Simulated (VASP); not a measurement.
## K2LiBiI6: single point with PBEsol

K2LiBiI6:

```
K Li Bi I
1.0
     0.00000    6.03442    6.03442
     6.03442    0.00000    6.03442
     6.03442    6.03442    0.00000
K Li Bi I
2 1 1 6
Direct
  0.75000 0.75000 0.75000
  0.25000 0.25000 0.25000
  0.50000 0.50000 0.50000
  0.00000 0.00000 0.00000
  0.74535 0.25465 0.25465
  0.25465 0.25465 0.74535
  0.25465 0.74535 0.74535
  0.25465 0.74535 0.25465
  0.74535 0.25465 0.74535
  0.74535 0.74535 0.25465
```

The cell comes from a database or a generator and needn't be the stable form of this composition.

```
Program                : VASP 6.6.1
Task                   : single point
Functional             : PBEsol
Potentials or basis    : VASP PAW PBE potentials, release 64 (K_sv, Li_sv, Bi_d, I)
Cutoff                 : 520 eV
k mesh                 : 3 × 3 × 3
Occupations            : gaussian, width 0.01 eV
Spin                   : no spin polarisation
Dipole correction      : no
Further INCAR settings : ALGO = Normal; EDIFF = 1e-06; NBANDS = 50
```

The largest force is 0.096 eV/Å. The band gap on the k mesh is 1.97 eV, indirect (least direct gap 2.17 eV).

Forces in eV/Å, atoms in the order of the input:
```
K    0.000  0.000  0.000
K    0.000  0.000  0.000
Li   0.000  0.000  0.000
Bi   0.000  0.000  0.000
I   -0.096  0.000  0.000
I    0.000  0.000 -0.096
I    0.096  0.000  0.000
I    0.000 -0.096  0.000
I    0.000  0.096  0.000
I    0.000  0.000  0.096
```

Levels at points of the mesh, in eV from the valence-band top:
```
           k point  band 36  band 37  band 38  band 39  band 40  band 41  band 42  band 43
(0.00, 0.00, 0.00)    -0.58     0.00     0.00     0.00     2.28     2.28     2.28     3.25
```

Run time: 100 s on 1 thread of Intel(R) Xeon(R) Platinum 8375C CPU @ 2.90GHz (Ice Lake), on a shared host, peak memory 0.64 GiB.

Caveat: the PAW data sets were made with another functional, which shifts forces and pressure a little; spin-orbit coupling is left out, which as a rule narrows the gap of such compounds by several tenths of an eV; an odd mesh through Γ misses points on the zone boundary, where band edges often lie. PBEsol gaps usually lie below the measured ones, often by a third to a half.
